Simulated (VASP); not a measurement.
# Hf7BiO16 (a cell with a defect) in VASP: relaxation of the atoms with PBE

Aim: the relaxation of the atoms of Hf7BiO16 (a cell with a defect) with PBE.

Everything below comes from runs of VASP 6.6.1. Logs are shortened: lines on timing, memory, paths and dates and some standing lists are left out, and cuts for length are marked.

### Step 1. The cell of the first run

The cell holds a defect, 24 atoms: a = 7.234 Å, b = 7.234 Å, c = 7.234 Å, α = 60.00°, β = 60.00°, γ = 60.00°.

### Step 2. Relaxation of the atoms, PBE

INCAR

```
SYSTEM = Hf7BiO16
ALGO     = Normal         ! electronic algorithm
EDIFF    = 1E-6           ! SCF threshold, eV
EDIFFG   = -0.03          ! ionic threshold
ENCUT    = 520            ! plane-wave cutoff, eV
GGA      = PE             ! functional
IBRION   = 2              ! ionic algorithm
ISIF     = 2              ! what is computed and relaxed
ISMEAR   = -1             ! smearing method
LASPH    = .TRUE.         ! aspherical terms in the spheres
LCHARG   = .FALSE.        ! write CHGCAR
LREAL    = Auto         
LWAVE    = .FALSE.        ! write WAVECAR
NELECT   = 182.0        
NELM     = 80             ! most SCF steps
NSW      = 60             ! ionic steps
PREC     = Accurate       ! precision mode
SIGMA    = 0.01           ! smearing width, eV
```

KPOINTS

```
k-points
0
G
  3 3 3
  0 0 0
```

POSCAR

```
Hf7BiO16
1.0
    0.0000000000      5.1150000000      5.1150000000
    5.1150000000      0.0000000000      5.1150000000
    5.1150000000      5.1150000000      0.0000000000
Bi Hf O
1 7 16
Direct
    0.0000000000      0.0000000000      0.0000000000
    0.0000000000      0.0000000000      0.5000000000
    0.0000000000      0.5000000000      0.0000000000
    0.0000000000      0.5000000000      0.5000000000
    0.5000000000      0.0000000000      0.0000000000
    0.5000000000      0.0000000000      0.5000000000
    0.5000000000      0.5000000000      0.0000000000
    0.5000000000      0.5000000000      0.5000000000
    0.1250000000      0.1250000000      0.1250000000
    0.1250000000      0.1250000000      0.6250000000
    0.1250000000      0.6250000000      0.1250000000
    0.1250000000      0.6250000000      0.6250000000
    0.6250000000      0.1250000000      0.1250000000
    0.6250000000      0.1250000000      0.6250000000
    0.6250000000      0.6250000000      0.1250000000
    0.6250000000      0.6250000000      0.6250000000
    0.3750000000      0.3750000000      0.3750000000
    0.3750000000      0.3750000000      0.8750000000
    0.3750000000      0.8750000000      0.3750000000
    0.3750000000      0.8750000000      0.8750000000
    0.8750000000      0.3750000000      0.3750000000
    0.8750000000      0.3750000000      0.8750000000
    0.8750000000      0.8750000000      0.3750000000
    0.8750000000      0.8750000000      0.8750000000
```

Potentials or basis: VASP PAW PBE potentials, release 64 (Bi_d, Hf_pv, O).

The run is started by

```console
$ cat potpaw_PBE.64/Bi_d/POTCAR potpaw_PBE.64/Hf_pv/POTCAR potpaw_PBE.64/O/POTCAR > POTCAR
$ mpirun -np 1 vasp_std > vasp.out
```

OUTCAR:

```text
SYSTEM = Hf7BiO16
   EDIFF = 1E-6
   EDIFFG = -0.03
   ENCUT = 520
   GGA = PE
   IBRION = 2
   ISIF = 2
   ISMEAR = -1
   LASPH = .TRUE.
   LREAL = Auto
   NELECT = 182.0
   NELM = 80
   NSW = 60
   PREC = Accurate

 ion  position               nearest neighbor table
   1  0.000  0.000  0.000-   9 2.21  10 2.21  11 2.21  13 2.21  20 2.21  22 2.21  23 2.21  24 2.21
                             5 3.62   2 3.62   3 3.62   2 3.62   4 3.62   6 3.62   3 3.62   4 3.62
   2  0.000  0.000  0.500-   9 2.21  10 2.21  12 2.21  14 2.21  19 2.21  21 2.21  23 2.21  24 2.21
                             6 3.62   1 3.62   4 3.62   1 3.62   3 3.62   5 3.62   3 3.62   4 3.62
   3  0.000  0.500  0.000-   9 2.21  11 2.21  12 2.21  15 2.21  18 2.21  21 2.21  22 2.21  24 2.21
                             7 3.62   1 3.62   4 3.62   2 3.62   4 3.62   8 3.62   1 3.62   2 3.62
   4  0.000  0.500  0.500-  10 2.21  11 2.21  12 2.21  16 2.21  17 2.21  21 2.21  22 2.21  23 2.21
                             8 3.62   2 3.62   3 3.62   1 3.62   3 3.62   7 3.62   1 3.62   2 3.62
   5  0.500  0.000  0.000-   9 2.21  13 2.21  14 2.21  15 2.21  18 2.21  19 2.21  20 2.21  24 2.21
                             7 3.62   1 3.62   6 3.62   2 3.62   6 3.62   8 3.62   3 3.62   7 3.62
   6  0.500  0.000  0.500-  10 2.21  13 2.21  14 2.21  16 2.21  17 2.21  19 2.21  20 2.21  23 2.21
                             8 3.62   2 3.62   5 3.62   1 3.62   5 3.62   7 3.62   4 3.62   7 3.62
   7  0.500  0.500  0.000-  11 2.21  13 2.21  15 2.21  16 2.21  17 2.21  18 2.21  20 2.21  22 2.21
                             8 3.62   3 3.62   5 3.62   4 3.62   6 3.62   8 3.62   1 3.62   5 3.62
   8  0.500  0.500  0.500-  12 2.21  14 2.21  15 2.21  16 2.21  17 2.21  18 2.21  19 2.21  21 2.21
                             7 3.62   4 3.62   6 3.62   3 3.62   5 3.62   7 3.62   2 3.62   5 3.62
   9  0.125  0.125  0.125-   1 2.21   2 2.21   3 2.21   5 2.21
  10  0.125  0.125  0.625-   1 2.21   2 2.21   4 2.21   6 2.21
  11  0.125  0.625  0.125-   1 2.21   3 2.21   4 2.21   7 2.21
  12  0.125  0.625  0.625-   2 2.21   3 2.21   4 2.21   8 2.21
  13  0.625  0.125  0.125-   1 2.21   5 2.21   6 2.21   7 2.21
  14  0.625  0.125  0.625-   2 2.21   5 2.21   6 2.21   8 2.21
[... 8 lines left out ...]
  23  0.875  0.875  0.375-   1 2.21   2 2.21   4 2.21   6 2.21
  24  0.875  0.875  0.875-   1 2.21   2 2.21   3 2.21   5 2.21

  LATTYP: Found a face centered cubic cell.
 ALAT       =    10.2300000000

  Lattice vectors:

 A1 = (   0.0000000000,   5.1150000000,   5.1150000000)
 A2 = (   5.1150000000,   0.0000000000,   5.1150000000)
 A3 = (   5.1150000000,   5.1150000000,   0.0000000000)

Analysis of symmetry for initial positions (statically):
=====================================================================
 Subroutine PRICEL returns:
 Original cell was already a primitive cell.

 Routine SETGRP: Setting up the symmetry group for a
 face centered cubic supercell.

 Subroutine GETGRP returns: Found 48 space group operations
 (whereof 48 operations were pure point group operations)
 out of a pool of 48 trial point group operations.

The static configuration has the point symmetry O_h .

Analysis of symmetry for dynamics (positions and initial velocities):
=====================================================================
 Subroutine PRICEL returns:
 Original cell was already a primitive cell.

 Routine SETGRP: Setting up the symmetry group for a
 face centered cubic supercell.

 Subroutine GETGRP returns: Found 48 space group operations
 (whereof 48 operations were pure point group operations)
 out of a pool of 48 trial point group operations.

The dynamic configuration has the point symmetry O_h .

 Subroutine INISYM returns: Found 48 space group operations
 (whereof 48 operations are pure point group operations),
 and found     1 'primitive' translations

----------------------------------------------------------------------------------------

                                     Primitive cell

  volume of cell :     267.6498

  direct lattice vectors                    reciprocal lattice vectors
     0.000000000  5.115000000  5.115000000    -0.097751711  0.097751711  0.097751711
     5.115000000  0.000000000  5.115000000     0.097751711 -0.097751711  0.097751711
     5.115000000  5.115000000  0.000000000     0.097751711  0.097751711 -0.097751711

  length of vectors
     7.233702372  7.233702372  7.233702372     0.169310929  0.169310929  0.169310929

  position of ions in fractional coordinates (direct lattice)
     0.000000000  0.000000000  0.000000000
     0.000000000  0.000000000  0.500000000
     0.000000000  0.500000000  0.000000000
     0.000000000  0.500000000  0.500000000
     0.500000000  0.000000000  0.000000000
     0.500000000  0.000000000  0.500000000
[... 16 lines left out ...]
     0.875000000  0.875000000  0.375000000
     0.875000000  0.875000000  0.875000000

  ion indices of the primitive-cell ions
   primitive index   ion index
                 1           1
                 2           2
                 3           3
                 4           4
                 5           5
                 6           6
[... 16 lines left out ...]
                23          23
                24          24

----------------------------------------------------------------------------------------

 KPOINTS: k-points

Automatic generation of k-mesh.
 Grid dimensions read from file:
 generate k-points for:    3    3    3

 Generating k-lattice:

  Cartesian coordinates                     Fractional coordinates (reciprocal lattice)
    -0.032583904  0.032583904  0.032583904     0.333333333  0.000000000  0.000000000
     0.032583904 -0.032583904  0.032583904     0.000000000  0.333333333  0.000000000
     0.032583904  0.032583904 -0.032583904     0.000000000  0.000000000  0.333333333

  Length of vectors
     0.056436976  0.056436976  0.056436976

  Shift w.r.t. Gamma in fractional coordinates (k-lattice)
     0.000000000  0.000000000  0.000000000

 Subroutine IBZKPT returns following result:
 ===========================================

 Found      4 irreducible k-points:

 Following reciprocal coordinates:
            Coordinates               Weight
  0.000000  0.000000  0.000000      1.000000
  0.333333  0.000000  0.000000      8.000000
  0.333333  0.333333  0.000000      6.000000
 -0.333333  0.333333  0.000000     12.000000
   k-points           NKPTS =      4   k-points in BZ     NKDIM =      4   number of bands    NBANDS=    109
   number of dos      NEDOS =    301   number of ions     NIONS =     24
   total plane-waves  NPLWV = 157464
   dimension x,y,z NGX =    54 NGY =   54 NGZ =   54
   dimension x,y,z NGXF=   108 NGYF=  108 NGZF=  108
   ions per type =               1   7  16
   NGX,Y,Z   is equivalent  to a cutoff of  12.41, 12.41, 12.41 a.u.
   NGXF,Y,Z  is equivalent  to a cutoff of  24.82, 24.82, 24.82 a.u.
 SYSTEM =  Hf7BiO16
   PREC   = accura    normal or accurate (medium, high low for compatibility)
   ISTART =      0    job   : 0-new  1-cont  2-samecut
   ICHARG =      2    charge: 1-file 2-atom 10-const
   ISPIN  =      1    spin polarized calculation?
   LNONCOLLINEAR =      F non collinear calculations
   LSORBIT =      F    spin-orbit coupling
   LASPH  =      T    aspherical Exc in radial PAW
   ENCUT  =  520.0 eV  38.22 Ry    6.18 a.u.  13.45 13.45 13.45*2*pi/ulx,y,z
   NELM   =     80;   NELMIN=  2; NELMDL= -5     # of ELM steps
   EDIFF  = 0.1E-05   stopping-criterion for ELM
   LREAL  =      T    real-space projection
   EDIFFG = -.3E-01   stopping-criterion for IOM
   NSW    =     60    number of steps for IOM
   IBRION =      2    ionic relax: 0-MD 1-quasi-New 2-CG
   NFREE  =      1    steps in history (QN), initial steepest desc. (CG)
   ISIF   =      2    stress and relaxation
   ISYM   =      2    0-nonsym 1-usesym 2-fastsym
   POTIM  = 0.5000    time-step for ionic-motion
   TEBEG  =    0.0;   TEEND  =   0.0 temperature during run
   PSTRESS=    0.0 pullay stress
   NELECT =     182.0000    total number of electrons
   NUPDOWN=      -1.0000    fix difference up-down
   EMIN   =  10.00;   EMAX   =-10.00  energy-range for DOS
   EFERMI =   0.00;   METHOD = LEGACY
   ISMEAR =    -1;   SIGMA  =   0.01  broadening in eV -4-tet -1-fermi 0-gaus
   EFERMI_NEDOS =   21; number of points for ismear=-14 and -15
   IALGO  =     38    algorithm
   IMIX   =      4    mixing-type and parameters
     AMIX     =   0.40;   BMIX     =  1.00
     AMIX_MAG =   1.60;   BMIX_MAG =  1.00
  volume/ion in A,a.u.               =      11.15        75.26
  Fermi-wavevector in a.u.,A,eV,Ry     =   1.439604  2.720457 28.197519  2.072459
  Thomas-Fermi vector in A             =   2.558441
   LORBIT       =      0    0 simple, 1 ext, 2 COOP (PROOUT), +10 PAW based schemes
   GGA     = PE    functional components
   LHFCALC =     F    Hartree Fock is set to
   AEXX    =    0.0000 exact exchange contribution
   IVDW    =     0    specifies the selected vdW correction
   LEPSILON=     F    determine dielectric tensor
   LRPA    =     F    only Hartree local field effects (RPA)
 conjugate gradient relaxation of ions
 non-spin polarized calculation
  energy-cutoff  :      520.00
  volume of cell :      267.65
 maximum number of plane-waves:      7239
 NGX is ok and might be reduce to    54
   NGX = 27   NGY = 27   NGZ = 27

--------------------------------------- Ionic step        1  -------------------------------------------

 number of electron     181.9999940 magnetization

 Free energy of the ion-electron system (eV)
  ---------------------------------------------------
  ext. energy  EPLUGINS =         0.00000000
  ---------------------------------------------------
  free energy    TOTEN  =      -220.86476784 eV

  energy without entropy =     -220.86476784  energy(sigma->0) =     -220.86476784

------------------------ aborting loop because EDIFF is reached ----------------------------------------

  FORCE on cell =-STRESS in cart. coord.  units (eV):
  Direction    XX          YY          ZZ          XY          YZ          ZX
  --------------------------------------------------------------------------------------
  -------------------------------------------------------------------------------------
  Total       15.3362984     15.3362984     15.3362984      0.0000000      0.0000000      0.0000000
  in kB       91.8045537     91.8045537     91.8045537      0.0000000      0.0000000      0.0000000
  external PRESSURE =      91.8045537 kB  Pullay stress =       0.0000000 kB
[... 217 lines left out ...]
  energy  without entropy=     -222.4694460672  energy(sigma->0) =     -222.46944607

--------------------------------------- Ionic step        5  -------------------------------------------

 number of electron     181.9999970 magnetization

 Free energy of the ion-electron system (eV)
  ---------------------------------------------------
  ext. energy  EPLUGINS =         0.00000000
  ---------------------------------------------------
  free energy    TOTEN  =      -222.47128166 eV

  energy without entropy =     -222.47128166  energy(sigma->0) =     -222.47128166

 E-fermi :   5.1946     XC(G=0): -11.8022

 val. band max:        4.8734146682   @ k =  -0.3333   0.3333   0.0000
 cond. band min:       8.3437097046   @ k =   0.0000   0.0000   0.0000
 fundamental gap:      3.4702950364
 Fermi energy:         5.1946470697

 k-point     1 :       0.0000    0.0000    0.0000
  band No.  band energies     occupation
      1     -25.4852      2.00000
      2     -25.4768      2.00000
      3     -25.4768      2.00000
      4     -25.4768      2.00000
      5     -25.4248      2.00000
      6     -25.4248      2.00000
[... 413 lines left out ...]
    102       9.6337      0.00000
    103       9.6643      0.00000
 [bands above 103 left out]

------------------------ aborting loop because EDIFF is reached ----------------------------------------

  FORCE on cell =-STRESS in cart. coord.  units (eV):
  Direction    XX          YY          ZZ          XY          YZ          ZX
  --------------------------------------------------------------------------------------
  -------------------------------------------------------------------------------------
  Total       15.6385348     15.6385348     15.6385348     -0.0000000      0.0000000     -0.0000000
  in kB       93.6137693     93.6137693     93.6137693     -0.0000000      0.0000000     -0.0000000
  external PRESSURE =      93.6137693 kB  Pullay stress =       0.0000000 kB
[... 39 lines left out ...]
  FREE ENERGIE OF THE ION-ELECTRON SYSTEM (eV)
  ---------------------------------------------------
  free  energy   TOTEN  =      -222.4712816627 eV

  energy  without entropy=     -222.4712816627  energy(sigma->0) =     -222.47128166

 reached required accuracy - stopping structural energy minimisation
```

It took 28 min on 1 thread of Oxide Virtual Turin-like, shared host; peak memory 0.46 GiB.

Results:

- Free energy: -222.4713 eV
- Energy gained by relaxing: 66.9 meV/atom
- Ionic steps: 5

The path:
| step | energy change (eV) | largest force (eV/Å) | pressure (GPa) |
| --- | --- | --- | --- |
| 1 | 0.0000 | 2.8321 | 9.18 |
| 2 | -1.5739 | 0.4374 | 9.29 |
| 3 | -1.5751 | 0.4386 | 9.33 |
| 4 | -1.6047 | 0.1109 | 9.38 |
| 5 | -1.6065 | 0.0016 | 9.36 |

Final structure:
```yaml
crystal:
  lattice:
    - [0.00000, 5.11500, 5.11500]
    - [5.11500, 0.00000, 5.11500]
    - [5.11500, 5.11500, 0.00000]
  atoms:
    - { symbol: Bi, position: [0.00000, 0.00000, 0.00000] }
    - { symbol: Hf, position: [0.00000, 0.00000, 0.50000] }
    - { symbol: Hf, position: [0.00000, 0.50000, 0.00000] }
    - { symbol: Hf, position: [0.00000, 0.50000, 0.50000] }
    - { symbol: Hf, position: [0.50000, 0.00000, 0.00000] }
    - { symbol: Hf, position: [0.50000, 0.00000, 0.50000] }
    - { symbol: Hf, position: [0.50000, 0.50000, 0.00000] }
    - { symbol: Hf, position: [0.50000, 0.50000, 0.50000] }
    - { symbol: O, position: [0.13295, 0.13295, 0.13295] }
    - { symbol: O, position: [0.13295, 0.13295, 0.60114] }
    - { symbol: O, position: [0.13295, 0.60114, 0.13295] }
    - { symbol: O, position: [0.13151, 0.62283, 0.62283] }
    - { symbol: O, position: [0.60114, 0.13295, 0.13295] }
    - { symbol: O, position: [0.62283, 0.13151, 0.62283] }
    - { symbol: O, position: [0.62283, 0.62283, 0.13151] }
    - { symbol: O, position: [0.62283, 0.62283, 0.62283] }
    - { symbol: O, position: [0.37717, 0.37717, 0.37717] }
    - { symbol: O, position: [0.37717, 0.37717, 0.86849] }
    - { symbol: O, position: [0.37717, 0.86849, 0.37717] }
    - { symbol: O, position: [0.39886, 0.86705, 0.86705] }
    - { symbol: O, position: [0.86849, 0.37717, 0.37717] }
    - { symbol: O, position: [0.86705, 0.39886, 0.86705] }
    - { symbol: O, position: [0.86705, 0.86705, 0.39886] }
    - { symbol: O, position: [0.86705, 0.86705, 0.86705] }
```

Levels at points of the mesh, in eV from the Fermi level:
```csv
k point,band 88,band 89,band 90,band 91,band 92,band 93,band 94,band 95
"(0.00, 0.00, 0.00)",-1.04,-0.51,-0.51,-0.45,3.15,3.15,3.54,3.54
```

Caveat: the cell carries a net charge on a neutralising background, which shifts energy and pressure; the cell is charged against a uniform background, so pressure and absolute levels hang on convention; spin-orbit coupling is left out, which moves the levels of the heavy elements.
